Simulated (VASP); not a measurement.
# Formation energies of disilicides, part 2 of 2

How stable are these compounds against their elements: TiSi2, ZrSi2, VSi2, NbSi2, TaSi2, MoSi2, WSi2, CoSi2, NiSi2 and FeSi2?

VASP 6.6.1, plane waves and PAW; the level of theory is named at each step.

So far. Step 3 (Density of states, r2SCAN): The run ends at a pressure of -0.07 GPa, with forces up to 4.6e-4 eV/Å.

**5. Reference Si, r2SCAN**

Level: r2SCAN; plane waves and PAW (Si).

System, named by how it was started: Si. Symmetry: Fd-3m, No. 227, cubic system. The conventional cell has a = 5.430 Å, b = 5.430 Å, c = 5.430 Å, α = 90.00°, β = 90.00°, γ = 90.00°. Si has 4 Si at 2.35 Å nearest.

Contents of INCAR:

```
SYSTEM = Si
PREC = Accurate
ENCUT = 450
EDIFF = 1E-07
NELM = 120
ISMEAR = 0
SIGMA = 0.05
LREAL = .FALSE.
ALGO = Normal
METAGGA = R2SCAN
LASPH = .TRUE.
NBANDS = 10
LORBIT = 11
LWAVE = .FALSE.
LCHARG = .FALSE.
KPAR = 2
IBRION = 2
NSW = 40
ISIF = 3
EDIFFG = -0.005
POTIM = 0.4
```

Contents of POSCAR:

```
Si
1.0
    0.0000000000      2.7150000000      2.7150000000
    2.7150000000      0.0000000000      2.7150000000
    2.7150000000      2.7150000000      0.0000000000
Si
2
Direct
    0.0000000000      0.0000000000      0.0000000000
    0.2500000000      0.2500000000      0.2500000000
```

Contents of KPOINTS:

```
Automatic mesh
0
Gamma
13 13 13
0 0 0
```

The projector-augmented-wave data sets are Si (PBE family, release 64).

On the command line:

```
mpirun -np 2 vasp_std
```

Output:

```text
[banner, memory and clock lines left out]
running    2 mpi-ranks, on    1 nodes
[...]
[... a notice as in an earlier step ...]

 LDA part: xc-table for (None), standard interpolation
 POSCAR, INCAR and KPOINTS ok, starting setup
[...]
entering main loop
       N       E                     dE             d eps       ncg     rms          rms(c)
DAV:   1    -0.288176710028E+01   -0.28818E+01   -0.30554E+03  1680   0.562E+02
DAV:   2    -0.183006876827E+02   -0.15419E+02   -0.14863E+02  2358   0.810E+01
DAV:   3    -0.187144247690E+02   -0.41374E+00   -0.41261E+00  2086   0.117E+01
DAV:   4    -0.187174845645E+02   -0.30598E-02   -0.30594E-02  2100   0.125E+00
[...]
DAV:  10    -0.175506641859E+02   -0.14895E-04   -0.61556E-06  1932   0.202E-02    0.970E-03
DAV:  11    -0.175506676854E+02   -0.34995E-05   -0.14076E-06  1990   0.851E-03    0.242E-03
DAV:  12    -0.175506676588E+02    0.26574E-07   -0.50429E-08  1096   0.153E-03
   1 F= -.17550668E+02 E0= -.17550668E+02  d E =-.175507E+02
[...]
N       E                     dE             d eps       ncg     rms          rms(c)
DAV:   1    -0.175510842190E+02   -0.41653E-03   -0.11708E-02  1814   0.517E-01    0.114E-01
DAV:   2    -0.175510282775E+02    0.55942E-04   -0.34666E-04  1904   0.110E-01    0.759E-02
DAV:   3    -0.175509583535E+02    0.69924E-04   -0.14618E-04  1792   0.592E-02    0.241E-02
DAV:   4    -0.175509577935E+02    0.55993E-06   -0.31911E-06  2096   0.133E-02    0.206E-02
DAV:   5    -0.175509542096E+02    0.35840E-05   -0.73482E-07  1850   0.572E-03    0.242E-03
DAV:   6    -0.175509543659E+02   -0.15631E-06   -0.19303E-08   938   0.118E-03    0.803E-04
DAV:   7    -0.175509544541E+02   -0.88192E-07   -0.22748E-09   894   0.449E-04
   2 F= -.17550954E+02 E0= -.17550954E+02  d E =-.286795E-03
 trial-energy change:   -0.000287  1 .order   -0.000298   -0.001031    0.000436
 step:   0.6936(harm=  0.7029)  dis= 0.00000  next Energy=   -17.551021 (dE=-0.354E-03)
[...]
N       E                     dE             d eps       ncg     rms          rms(c)
DAV:   1    -0.175510310568E+02   -0.76691E-04   -0.11007E-03  1810   0.159E-01    0.350E-02
DAV:   2    -0.175510260900E+02    0.49668E-05   -0.32235E-05  1896   0.338E-02    0.233E-02
DAV:   3    -0.175510201286E+02    0.59614E-05   -0.13846E-05  1782   0.182E-02    0.747E-03
DAV:   4    -0.175510205607E+02   -0.43207E-06   -0.29859E-07  1972   0.407E-03    0.633E-03
DAV:   5    -0.175510217007E+02   -0.11400E-05   -0.63599E-08   910   0.175E-03    0.957E-04
DAV:   6    -0.175510216422E+02    0.58456E-07   -0.52713E-09   870   0.608E-04
   3 F= -.17551022E+02 E0= -.17551022E+02  d E =-.353983E-03
[...]
reached required accuracy - stopping structural energy minimisation
```

Elapsed: 1.8 min, on 2 MPI ranks of Intel Xeon Platinum 8488C (Sapphire Rapids), shared host; peak memory 0.31 GiB.

OUTCAR, selected parts (step 5):

```text
   k-points           NKPTS =     84   k-points in BZ     NKDIM =     84   number of bands    NBANDS=     10

   ENCUT  =  450.0 eV  33.07 Ry    5.75 a.u.   6.64  6.64  6.64*2*pi/ulx,y,z

   NELECT =       8.0000    total number of electrons

 E-fermi :   5.9541

 k-point     1 :       0.0000    0.0000    0.0000
  band No.  band energies     occupation
      1      -6.8038      2.00000
      2       5.6872      2.00000
      3       5.6872      2.00000
      4       5.6872      2.00000
      5       8.4435      0.00000
      6       8.4435      0.00000
      7       8.4435      0.00000
      8       9.6149      0.00000
      9      13.8118      0.00000
    ...

  Total        0.0012895      0.0012895      0.0012895      0.0000000      0.0000000      0.0000000
  in kB        0.0513407      0.0513407      0.0513407      0.0000000      0.0000000      0.0000000
  external PRESSURE =       0.0513407 kB  Pullay stress =       0.0000000 kB

 POSITION                                       TOTAL-FORCE (eV/Angst)
 -----------------------------------------------------------------------------------
      0.00000      0.00000      0.00000        -0.000000     -0.000000     -0.000000
      1.35992      1.35992      1.35992         0.000000      0.000000      0.000000
 -----------------------------------------------------------------------------------
    total drift:                                0.000000      0.000000     -0.000000

  FREE ENERGIE OF THE ION-ELECTRON SYSTEM (eV)
  ---------------------------------------------------
  free  energy   TOTEN  =       -17.5510216422 eV

  energy  without entropy=      -17.5510216422  energy(sigma->0) =      -17.55102164

[... 1 part as in an earlier step ...]

[... 15 further parts left out ...]
```

Read from the output:

- energy(sigma→0) of the program: -17.5510 eV
- stress, compression positive: xx, yy, zz 0.01, 0.01, 0.01 GPa
- volume: 40.241 Å³
- ionic steps: 3

By hand, from the ends of the relaxations: [-32.5627 − 1 × (-14.3598) − 2 × (-8.7755)] / 3 = -0.217 eV/atom.

**6. The whole series**

Notes on database entries: that of Fddd TiSi2 is an old determination (1939); that of Cmcm ZrSi2 differs from later determinations by our own check (a about 0.3 % long); that of P6_222 TaSi2 has ideal inner coordinates that were not refined; that of I4/mmm Si2Mo is an old determination (1927); that of Fm-3m Si2Ni differs from later determinations by our own check (0.1 to 0.3 % short, probably kX units).

The other members went through these steps as far as the tables show, with one cutoff, and the other elements were relaxed alike; 38 runs are not shown, of which 3 ended short or failed. The session took 16 core hours (wall time by ranks) on a shared machine.

Left out, since the last relaxation ended short or, for a magnet, lost its moment: TiSi2 (Fddd).

Spin-polarised: Co, Fe, Ni, CoSi2, Si2Ni and FeSi2; all else ran without spin.

```csv
compound,space group,atoms,volume (Å³/atom),formation energy (eV/atom),gap on the mesh (eV),moment (μB/atom)
TiSi2,Cmcm,6,14.178,-0.545,0.000,0.000
ZrSi2,Cmcm,6,16.745,-0.657,0.000,0.000
VSi2,P6_222,9,12.488,-0.457,0.000,0.000
NbSi2,P6_222,9,14.537,-0.533,0.000,0.000
TaSi2,P6_222,9,14.432,-0.450,0.000,0.000
MoSi2,I4/mmm,3,13.378,-0.463,0.000,0.000
WSi2,I4/mmm,3,13.431,-0.307,0.000,0.000
CoSi2,Fm-3m,3,12.497,-0.417,0.000,0.000
NiSi2,Fm-3m,3,13.007,-0.347,0.000,0.000
FeSi2,P4/mmm,3,12.255,-0.217,0.000,0.057
```

**7. Results**

```yaml
tisi2_cmcm: -0.55 eV/atom
zrsi2_cmcm: -0.66 eV/atom
vsi2_p6_222: -0.46 eV/atom
nbsi2_p6_222: -0.53 eV/atom
tasi2_p6_222: -0.45 eV/atom
mosi2_i4_mmm: -0.46 eV/atom
wsi2_i4_mmm: -0.31 eV/atom
cosi2_fm_3m: -0.42 eV/atom
nisi2_fm_3m: -0.35 eV/atom
fesi2_p4_mmm: -0.22 eV/atom
```

ZrSi2 has the lowest formation energy per atom (-0.66 eV) and FeSi2 the highest (-0.22 eV). Elements and compounds start from ASE's table, typed cells or database entries (computed ones of Materials Project for TiSi2 and VSi2), forms which need not be the lowest. Static energies: no zero-point or thermal terms. The meshes of the relaxations leave a few meV per atom open.

[Lines on the potential files, build, host, timing and source positions are cut from VASP's logs without a mark.]

[Logs are printed without paths, hosts, clocks, repeated set-up lines and the standing remarks that a program may print on its own settings, such as how far it seeks lower states.]

[Hosts, paths, dates, database ids (printed as entryN), source tags and the programs' standing remarks are cut or masked in the printed files.]

[In band tables of VASP the shares of atoms and orbitals are scaled to a sum of 1 inside the atoms' spheres.]
